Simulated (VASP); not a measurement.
# A VASP study of BaCuSe2 (PBE + D3): structure first, properties next, part 4 of 5

Wanted: the relaxed cell of BaCuSe2 and its properties. The cell is invented: it takes the structure of a Materials Project entry for BaCuS2 (space group 119 there), with some of its atoms replaced by other elements, volume scaled by an estimate. It may not be a known or stable phase.

VASP 6.6.1; PBE with D3, no spin polarisation; plane waves and PAW (Ba_sv, Se, Cu); invented cell.

Still holding for the runs below: This run has no spin polarisation, although Cu can carry a moment. Its electron count is odd, so without a moment it is a metal by construction.

So far. Step 5 (Band structure (PBE + D3)): There is no gap at this level. Step 6 (Total and projected DOS (PBE + D3)): The finer mesh and the other smearing move the Fermi level by -0.02 eV from the 8×8×8 run, a small shift, which tests the Fermi level alone. Of the states within 0.3 eV of the Fermi level, the largest shares in the PAW spheres are Se p 39 % and Cu d 22 %. The rest lies in smaller channels or between the spheres.

## (7) Volume scan with PBE + D3

An equation of state needs energies on both sides of the minimum, all on one mesh and cutoff.

File INCAR:

```
SYSTEM = BaCuSe2
PREC = Accurate
ENCUT = 400
EDIFF = 1E-06
NELM = 100
ISMEAR = -1
SIGMA = 0.05
LREAL = .FALSE.
ALGO = Normal
GGA = PE
IVDW = 11
NBANDS = 22
LORBIT = 11
LWAVE = .FALSE.
LCHARG = .FALSE.
KPAR = 2
ISIF = 2
```

File POSCAR:

```
BaCuSe2
1.0
   -2.0496297807      2.0496297807      5.5734917081
    2.0496297807     -2.0496297807      5.5734917081
    2.0496297807      2.0496297807     -5.5734917081
Ba Se Cu
1 2 1
Direct
    0.0000000000      0.0000000000      0.0000000000
    0.6426053901      0.6426053901      0.0000000000
    0.3573946099      0.3573946099      0.0000000000
    0.7500000000      0.2500000000      0.5000000000
```

File KPOINTS:

```
Automatic mesh
0
Gamma
8 8 8
0 0 0
```

Potentials, in the order of the species: Ba_sv, Se and Cu (PBE family, release 64).

Command:

```sh
$ mpirun -np 2 vasp_std
```

The log of the run:

```text
[... set-up lines as in an earlier step ...]
 entering main loop
       N       E                     dE             d eps       ncg     rms          rms(c)
DAV:   1     0.235977245011E+03    0.23598E+03   -0.11963E+04  2596   0.123E+03
DAV:   2     0.523601856091E+01   -0.23074E+03   -0.21789E+03  2830   0.297E+02
DAV:   3    -0.178670128822E+02   -0.23103E+02   -0.21688E+02  3508   0.101E+02
DAV:   4    -0.188553015933E+02   -0.98829E+00   -0.98151E+00  3594   0.195E+01
DAV:   5    -0.189001813466E+02   -0.44880E-01   -0.44837E-01  3752   0.394E+00    0.157E+01
DAV:   6    -0.222551001215E+02   -0.33549E+01   -0.73028E+01  2860   0.202E+02    0.139E+01
DAV:   7    -0.167875924805E+02    0.54675E+01   -0.16821E+01  3046   0.955E+01    0.530E+00
DAV:   8    -0.164496290828E+02    0.33796E+00   -0.41727E+00  4030   0.530E+01    0.259E+00
DAV:   9    -0.164657685008E+02   -0.16139E-01   -0.80031E-01  4138   0.214E+01    0.903E-01
DAV:  10    -0.164584510629E+02    0.73174E-02   -0.86204E-02  3926   0.848E+00    0.262E-01
DAV:  11    -0.164592220471E+02   -0.77098E-03   -0.11925E-02  4056   0.283E+00    0.213E-01
DAV:  12    -0.164591818442E+02    0.40203E-04   -0.23651E-03  3972   0.105E+00    0.170E-02
DAV:  13    -0.164591989400E+02   -0.17096E-04   -0.19526E-04  4234   0.135E-01    0.159E-02
DAV:  14    -0.164592004175E+02   -0.14775E-05   -0.32776E-05  4052   0.162E-01    0.973E-03
DAV:  15    -0.164591993219E+02    0.10956E-05   -0.57016E-06  3182   0.775E-02    0.264E-03
DAV:  16    -0.164591993549E+02   -0.33023E-07   -0.67825E-07  2122   0.585E-03
   1 F= -.17519641E+02 E0= -.17509240E+02  d E =-.208015E-01
```

Elapsed: 2.4 min, on 2 MPI ranks of AMD EPYC 7R43, shared host; peak memory 0.58 GiB; 4.7 min of CPU time.

OUTCAR, selected parts (step 7):

```text
   ENCUT  =  400.0 eV  29.40 Ry    5.42 a.u.  10.24 10.24 10.24*2*pi/ulx,y,z

   NELECT =      33.0000    total number of electrons

 E-fermi :   3.9427

 k-point     1 :       0.0000    0.0000    0.0000
  band No.  band energies     occupation
    ...
     12       1.4810      2.00000
     13       1.8840      2.00000
     14       1.8840      2.00000
     15       3.9446      0.98079
     16       3.9446      0.98079
     17       4.9255      0.00000
     18       5.1615      0.00000
     19       6.6502      0.00000
     20       8.7189      0.00000
     21       9.1698      0.00000
    ...

 Edisp (eV)   -1.06044

  Total       2.48067     2.48067     2.10784     0.00000    -0.00000     0.00000
  in kB      42.43673    42.43673    36.05865     0.00000    -0.00000     0.00000
  external pressure =       40.31 kB  Pullay stress =        0.00 kB

 POSITION                                       TOTAL-FORCE (eV/Angst)
 -----------------------------------------------------------------------------------
      0.00000      0.00000      0.00000         0.000000     -0.000000     -0.000000
      0.00000      0.00000      7.16311        -0.000000      0.000000     -0.069008
      0.00000      0.00000      3.98387        -0.000000      0.000000      0.069008
      0.00000      2.04963      2.78675         0.000000     -0.000000     -0.000000
 -----------------------------------------------------------------------------------
    total drift:                               -0.000001      0.000001      0.000000

  FREE ENERGIE OF THE ION-ELECTRON SYSTEM (eV)
  ---------------------------------------------------
  free  energy   TOTEN  =       -17.5196412041 eV

  energy  without entropy=      -17.4988397244  energy(sigma->0) =      -17.50924046

[... 3 parts as in an earlier step ...]

[... 13 further parts left out ...]
```

The scan keeps the cell's shape and the fractional positions fixed.

This step gave:

| Property | Result |
| --- | --- |
| SCF cycles | 16 |
| bands | 22 |
| irreducible k-points | 59 |
| free energy (TOTEN) | -17.52 eV |
| energy at zero smearing | -17.51 eV |
| Fermi energy | 3.943 eV |
| pressure | 4.031 GPa |

Force by atom:

```
atom  x (eV/Å)  y (eV/Å)  z (eV/Å)    size
 Ba1    0.0000    0.0000    0.0000  0.0000
 Se2    0.0000    0.0000   -0.0690  0.0690
 Se3    0.0000    0.0000    0.0690  0.0690
 Cu4    0.0000    0.0000    0.0000  0.0000
```

The pressure here is 4.03 GPa.

## (8) Volume scan with PBE + D3 (run 2)

INCAR is that of step 7.

File POSCAR:

```
BaCuSe2
1.0
   -2.0640642688      2.0640642688      5.6127429429
    2.0640642688     -2.0640642688      5.6127429429
    2.0640642688      2.0640642688     -5.6127429429
Ba Se Cu
1 2 1
Direct
    0.0000000000      0.0000000000      0.0000000000
    0.6426053901      0.6426053901      0.0000000000
    0.3573946099      0.3573946099      0.0000000000
    0.7500000000      0.2500000000      0.5000000000
```

KPOINTS is that of step 7.

Command:

```sh
$ mpirun -np 2 vasp_std
```

The log of the run:

```text
[... set-up lines as in an earlier step ...]
 entering main loop
       N       E                     dE             d eps       ncg     rms          rms(c)
DAV:   1     0.236435503434E+03    0.23644E+03   -0.11889E+04  2596   0.123E+03
DAV:   2     0.532468233405E+01   -0.23111E+03   -0.21871E+03  2810   0.298E+02
DAV:   3    -0.179172140413E+02   -0.23242E+02   -0.21969E+02  3542   0.100E+02
DAV:   4    -0.188772867936E+02   -0.96007E+00   -0.95359E+00  3646   0.190E+01
DAV:   5    -0.189142377359E+02   -0.36951E-01   -0.36917E-01  3646   0.341E+00    0.154E+01
DAV:   6    -0.222361211730E+02   -0.33219E+01   -0.72144E+01  2854   0.197E+02    0.137E+01
DAV:   7    -0.168595996630E+02    0.53765E+01   -0.16534E+01  3052   0.918E+01    0.524E+00
DAV:   8    -0.165143475974E+02    0.34525E+00   -0.40292E+00  4074   0.518E+01    0.249E+00
DAV:   9    -0.165336092649E+02   -0.19262E-01   -0.76570E-01  4158   0.203E+01    0.881E-01
DAV:  10    -0.165271380994E+02    0.64712E-02   -0.81338E-02  3966   0.817E+00    0.269E-01
DAV:  11    -0.165277812506E+02   -0.64315E-03   -0.11453E-02  4024   0.283E+00    0.207E-01
DAV:  12    -0.165277819043E+02   -0.65369E-06   -0.23289E-03  4034   0.977E-01    0.175E-02
DAV:  13    -0.165277962896E+02   -0.14385E-04   -0.17632E-04  4214   0.119E-01    0.142E-02
DAV:  14    -0.165277981085E+02   -0.18189E-05   -0.21993E-05  4110   0.112E-01    0.778E-03
DAV:  15    -0.165277976287E+02    0.47981E-06   -0.38914E-06  2838   0.620E-02
   1 F= -.17561565E+02 E0= -.17550818E+02  d E =-.214951E-01
```

Run time: 2 min. Hardware: 2 MPI ranks; peak memory 0.56 GiB; 3.9 min of CPU time.

OUTCAR, selected parts (step 8):

```text
   ENCUT  =  400.0 eV  29.40 Ry    5.42 a.u.  10.32 10.32 10.32*2*pi/ulx,y,z

   NELECT =      33.0000    total number of electrons

 E-fermi :   3.7645

 k-point     1 :       0.0000    0.0000    0.0000
  band No.  band energies     occupation
    ...
     12       1.3718      2.00000
     13       1.7662      2.00000
     14       1.7662      2.00000
     15       3.7568      1.07672
     16       3.7568      1.07672
     17       4.7735      0.00000
     18       4.9698      0.00000
     19       6.3561      0.00000
     20       8.5327      0.00000
     21       8.9494      0.00000
    ...

 Edisp (eV)   -1.03377

  Total       1.60548     1.60548     1.36134     0.00000     0.00000     0.00000
  in kB      26.89274    26.89274    22.80322     0.00000     0.00000     0.00000
  external pressure =       25.53 kB  Pullay stress =        0.00 kB

 POSITION                                       TOTAL-FORCE (eV/Angst)
 -----------------------------------------------------------------------------------
      0.00000      0.00000      0.00000        -0.000000     -0.000000      0.000000
      0.00000      0.00000      7.21356         0.000000      0.000000     -0.043665
      0.00000      0.00000      4.01193        -0.000000     -0.000000      0.043665
      0.00000      2.06406      2.80637        -0.000000     -0.000000      0.000000
 -----------------------------------------------------------------------------------
    total drift:                               -0.000001      0.000001      0.000000

  FREE ENERGIE OF THE ION-ELECTRON SYSTEM (eV)
  ---------------------------------------------------
  free  energy   TOTEN  =       -17.5615652143 eV

  energy  without entropy=      -17.5400700995  energy(sigma->0) =      -17.55081766

[... 3 parts as in an earlier step ...]

[... 13 further parts left out ...]
```

Numbers from this step:

* SCF cycles: 15
* free energy (TOTEN): -17.56 eV
* energy at zero smearing: -17.55 eV
* Fermi energy: 3.764 eV
* pressure: 2.553 GPa

The pressure falls from 4.03 to 2.55 GPa.

The run ends at a pressure of 2.55 GPa, with forces up to 0.044 eV/Å.

## (9) Volume scan with PBE + D3 (run 3)

INCAR is that of step 8.

File POSCAR:

```
BaCuSe2
1.0
   -2.0782996447      2.0782996447      5.6514527382
    2.0782996447     -2.0782996447      5.6514527382
    2.0782996447      2.0782996447     -5.6514527382
Ba Se Cu
1 2 1
Direct
    0.0000000000      0.0000000000      0.0000000000
    0.6426053901      0.6426053901      0.0000000000
    0.3573946099      0.3573946099      0.0000000000
    0.7500000000      0.2500000000      0.5000000000
```

KPOINTS is that of step 8.

Command:

```sh
$ mpirun -np 2 vasp_std
```

The log of the run:

```text
[... set-up lines as in an earlier step ...]
 entering main loop
       N       E                     dE             d eps       ncg     rms          rms(c)
DAV:   1     0.232849391636E+03    0.23285E+03   -0.11819E+04  2596   0.122E+03
DAV:   2     0.444885053433E+01   -0.22840E+03   -0.21573E+03  2826   0.294E+02
DAV:   3    -0.178878551553E+02   -0.22337E+02   -0.21015E+02  3514   0.982E+01
DAV:   4    -0.188738714443E+02   -0.98602E+00   -0.97890E+00  3638   0.193E+01
[...]
DAV:  13    -0.165778047604E+02   -0.13106E-04   -0.16232E-04  4184   0.942E-02    0.142E-02
DAV:  14    -0.165778066548E+02   -0.18944E-05   -0.14392E-05  4062   0.681E-02    0.658E-03
DAV:  15    -0.165778064710E+02    0.18383E-06   -0.31167E-06  2822   0.534E-02
   1 F= -.17586155E+02 E0= -.17575058E+02  d E =-.221944E-01
```

It took 1.8 min on 2 MPI ranks; peak memory 0.57 GiB; 3.6 min of CPU time.

OUTCAR, selected parts (step 9):

```text
 Edisp (eV)   -1.00835

  Total       0.78250     0.78250     0.65939     0.00000    -0.00000     0.00000
  in kB      12.83980    12.83980    10.81978     0.00000    -0.00000     0.00000
  external pressure =       12.17 kB  Pullay stress =        0.00 kB

 POSITION                                       TOTAL-FORCE (eV/Angst)
 -----------------------------------------------------------------------------------
      0.00000      0.00000      0.00000        -0.000000      0.000000     -0.000000
      0.00000      0.00000      7.26331         0.000000     -0.000000     -0.020377
      0.00000      0.00000      4.03960         0.000000     -0.000000      0.020377
     -0.00000      2.07830      2.82573        -0.000000      0.000000     -0.000000
 -----------------------------------------------------------------------------------
    total drift:                               -0.000001      0.000001      0.000000

  FREE ENERGIE OF THE ION-ELECTRON SYSTEM (eV)
  ---------------------------------------------------
  free  energy   TOTEN  =       -17.5861554015 eV

  energy  without entropy=      -17.5639610331  energy(sigma->0) =      -17.57505822

[... 1 part as in an earlier step ...]

[... 2 further parts left out ...]
[key lines of the parts left out:]
E-fermi :   3.5936
```

The pressure falls from 2.55 to 1.22 GPa.

The run ends at a pressure of 1.22 GPa, with forces up to 0.020 eV/Å.

## (10) Volume scan with PBE + D3 (run 4)

INCAR is that of step 9.

File POSCAR:

```
BaCuSe2
1.0
   -2.0923426358      2.0923426358      5.6896393880
    2.0923426358     -2.0923426358      5.6896393880
    2.0923426358      2.0923426358     -5.6896393880
Ba Se Cu
1 2 1
Direct
    0.0000000000      0.0000000000      0.0000000000
    0.6426053901      0.6426053901      0.0000000000
    0.3573946099      0.3573946099      0.0000000000
    0.7500000000      0.2500000000      0.5000000000
```

KPOINTS is that of step 9.

Command:

```sh
$ mpirun -np 2 vasp_std
```

The log of the run:

```text
[... set-up lines as in an earlier step ...]
 entering main loop
       N       E                     dE             d eps       ncg     rms          rms(c)
DAV:   1     0.236939645202E+03    0.23694E+03   -0.11889E+04  2596   0.122E+03
DAV:   2     0.548382636041E+01   -0.23146E+03   -0.21796E+03  2926   0.294E+02
DAV:   3    -0.178558498776E+02   -0.23340E+02   -0.21989E+02  3526   0.995E+01
[... 1 cycle as in an earlier step ...]
DAV:   5    -0.188987677167E+02   -0.43464E-01   -0.43416E-01  3724   0.370E+00    0.149E+01
DAV:   6    -0.221317991266E+02   -0.32330E+01   -0.69287E+01  2854   0.189E+02    0.135E+01
DAV:   7    -0.169486634748E+02    0.51831E+01   -0.15785E+01  3052   0.851E+01    0.513E+00
DAV:   8    -0.165918067469E+02    0.35686E+00   -0.37395E+00  4034   0.496E+01    0.232E+00
[... 1 cycle as in an earlier step ...]
DAV:  10    -0.166106001195E+02    0.55255E-02   -0.73679E-02  4030   0.764E+00    0.273E-01
[... 1 cycle as in an earlier step ...]
DAV:  12    -0.166111633693E+02   -0.60885E-04   -0.22189E-03  4034   0.861E-01    0.192E-02
DAV:  13    -0.166111736146E+02   -0.10245E-04   -0.13803E-04  4018   0.754E-02    0.147E-02
DAV:  14    -0.166111750715E+02   -0.14569E-05   -0.10596E-05  3190   0.232E-02    0.500E-03
DAV:  15    -0.166111752562E+02   -0.18466E-06   -0.17647E-06  2458   0.368E-02
   1 F= -.17595297E+02 E0= -.17583849E+02  d E =-.228962E-01
```

It took 1.9 min on 2 MPI ranks; peak memory 0.59 GiB; 3.7 min of CPU time.

Parts of OUTCAR (step 10):

```text
 Edisp (eV)   -0.98412

 POSITION                                       TOTAL-FORCE (eV/Angst)
 -----------------------------------------------------------------------------------
      0.00000      0.00000      0.00000         0.000000      0.000000     -0.000000
      0.00000      0.00000      7.31239         0.000000      0.000000      0.000734
      0.00000      0.00000      4.06689        -0.000000     -0.000000     -0.000734
     -0.00000      2.09234      2.84482         0.000000      0.000000      0.000000
 -----------------------------------------------------------------------------------
    total drift:                               -0.000002      0.000002      0.000000

  FREE ENERGIE OF THE ION-ELECTRON SYSTEM (eV)
  ---------------------------------------------------
  free  energy   TOTEN  =       -17.5952973933 eV

  energy  without entropy=      -17.5724012125  energy(sigma->0) =      -17.58384930

[... 3 parts as in an earlier step ...]

[... 1 further part left out ...]
[key lines of the parts left out:]
E-fermi :   3.4295
```

The pressure falls from 1.22 to 0.03 GPa.

The run ends at a pressure of 0.03 GPa, with forces up to 7.3e-4 eV/Å.

## (11) Volume scan with PBE + D3 (run 5)

INCAR is that of step 10.

File POSCAR:

```
BaCuSe2
1.0
   -2.1061996134      2.1061996134      5.7273202172
    2.1061996134     -2.1061996134      5.7273202172
    2.1061996134      2.1061996134     -5.7273202172
Ba Se Cu
1 2 1
Direct
    0.0000000000      0.0000000000      0.0000000000
    0.6426053901      0.6426053901      0.0000000000
    0.3573946099      0.3573946099      0.0000000000
    0.7500000000      0.2500000000      0.5000000000
```

KPOINTS is that of step 10.

Command:

```sh
$ mpirun -np 2 vasp_std
```

The log of the run:

```text
[... set-up lines as in an earlier step ...]
 entering main loop
       N       E                     dE             d eps       ncg     rms          rms(c)
DAV:   1     0.233884083830E+03    0.23388E+03   -0.11864E+04  2596   0.122E+03
DAV:   2     0.557802271772E+01   -0.22831E+03   -0.21585E+03  2790   0.294E+02
DAV:   3    -0.178702232262E+02   -0.23448E+02   -0.22089E+02  3552   0.996E+01
DAV:   4    -0.188327916253E+02   -0.96257E+00   -0.95424E+00  3682   0.188E+01
[...]
DAV:  13    -0.166296018900E+02   -0.75382E-05   -0.12578E-04  4134   0.752E-02    0.157E-02
DAV:  14    -0.166296026906E+02   -0.80064E-06   -0.10830E-05  4068   0.475E-02    0.433E-03
DAV:  15    -0.166296030508E+02   -0.36017E-06   -0.13122E-06  2288   0.245E-02
   1 F= -.17590634E+02 E0= -.17578837E+02  d E =-.235944E-01
```

It took 1.8 min on 2 MPI ranks; peak memory 0.59 GiB.

Parts of OUTCAR (step 11):

```text
 Edisp (eV)   -0.96103

  Total      -0.69009    -0.69009    -0.59355     0.00000     0.00000     0.00000
  in kB     -10.87945   -10.87945    -9.35752     0.00000     0.00000     0.00000
  external pressure =      -10.37 kB  Pullay stress =        0.00 kB

 POSITION                                       TOTAL-FORCE (eV/Angst)
 -----------------------------------------------------------------------------------
      0.00000      0.00000      0.00000        -0.000000     -0.000000      0.000000
      0.00000      0.00000      7.36081         0.000000      0.000000      0.020180
      0.00000      0.00000      4.09383         0.000000      0.000000     -0.020180
     -0.00000      2.10620      2.86366        -0.000000     -0.000000      0.000000
 -----------------------------------------------------------------------------------
    total drift:                               -0.000002      0.000002      0.000000

  FREE ENERGIE OF THE ION-ELECTRON SYSTEM (eV)
  ---------------------------------------------------
  free  energy   TOTEN  =       -17.5906343629 eV

  energy  without entropy=      -17.5670400005  energy(sigma->0) =      -17.57883718

[... 1 part as in an earlier step ...]

[... 2 further parts left out ...]
[key lines of the parts left out:]
E-fermi :   3.2719
```

The pressure falls from 0.03 to -1.04 GPa.

The run ends at a pressure of -1.04 GPa, with forces up to 0.020 eV/Å.

## (12) Volume scan with PBE + D3 (run 6)

INCAR is that of step 11.

File POSCAR:

```
BaCuSe2
1.0
   -2.1198766175      2.1198766175      5.7645116503
    2.1198766175     -2.1198766175      5.7645116503
    2.1198766175      2.1198766175     -5.7645116503
Ba Se Cu
1 2 1
Direct
    0.0000000000      0.0000000000      0.0000000000
    0.6426053901      0.6426053901      0.0000000000
    0.3573946099      0.3573946099      0.0000000000
    0.7500000000      0.2500000000      0.5000000000
```

KPOINTS is that of step 11.

Command:

```sh
$ mpirun -np 2 vasp_std
```

The log of the run:

```text
[... set-up lines as in an earlier step ...]
 entering main loop
       N       E                     dE             d eps       ncg     rms          rms(c)
DAV:   1     0.229502435335E+03    0.22950E+03   -0.11688E+04  2596   0.120E+03
DAV:   2     0.413015317681E+01   -0.22537E+03   -0.21316E+03  2844   0.289E+02
DAV:   3    -0.178764737720E+02   -0.22007E+02   -0.20838E+02  3560   0.965E+01
DAV:   4    -0.187999891394E+02   -0.92352E+00   -0.91642E+00  3706   0.184E+01
[...]
DAV:  13    -0.166346911567E+02   -0.71244E-05   -0.12117E-04  3976   0.701E-02    0.160E-02
DAV:  14    -0.166346917635E+02   -0.60679E-06   -0.11734E-05  4122   0.614E-02    0.440E-03
DAV:  15    -0.166346921546E+02   -0.39113E-06   -0.16136E-06  2274   0.243E-02
   1 F= -.17573715E+02 E0= -.17561575E+02  d E =-.242794E-01
```

The job ended after 1.7 min (2 MPI ranks; peak memory 0.6 GiB).

OUTCAR, selected parts (step 12):

```text
 Edisp (eV)   -0.93902

  Total      -1.34617    -1.34617    -1.15091     0.00000     0.00000     0.00000
  in kB     -20.81452   -20.81452   -17.79540     0.00000     0.00000     0.00000
  external pressure =      -19.81 kB  Pullay stress =        0.00 kB

 POSITION                                       TOTAL-FORCE (eV/Angst)
 -----------------------------------------------------------------------------------
      0.00000      0.00000      0.00000        -0.000000     -0.000000      0.000000
      0.00000      0.00000      7.40861         0.000000      0.000000      0.038285
      0.00000      0.00000      4.12041        -0.000000     -0.000000     -0.038285
      0.00000      2.11988      2.88226        -0.000000     -0.000000     -0.000000
 -----------------------------------------------------------------------------------
    total drift:                               -0.000003      0.000003      0.000000

  FREE ENERGIE OF THE ION-ELECTRON SYSTEM (eV)
  ---------------------------------------------------
  free  energy   TOTEN  =       -17.5737150121 eV

  energy  without entropy=      -17.5494356357  energy(sigma->0) =      -17.56157532

[... 1 part as in an earlier step ...]

[... 2 further parts left out ...]
[key lines of the parts left out:]
E-fermi :   3.1203
```

The pressure falls from -1.04 to -1.98 GPa.

The run ends at a pressure of -1.98 GPa, with forces up to 0.038 eV/Å.

(Continued in part 5 of 5.)

[Lines on the potential files, build, host, timing and source positions are cut from VASP's logs without a mark.]

[Logs are printed without paths, hosts, clocks, repeated set-up lines and the standing remarks that a program may print on its own settings, such as how far it seeks lower states.]

[Hosts, paths, dates, database ids (printed as entryN), source tags and the programs' standing remarks are cut or masked in the printed files.]

[A measured line is paired with the nearest computed mode of its activity, which favours agreement.]

[In band tables of VASP the shares of atoms and orbitals are scaled to a sum of 1 inside the atoms' spheres.]
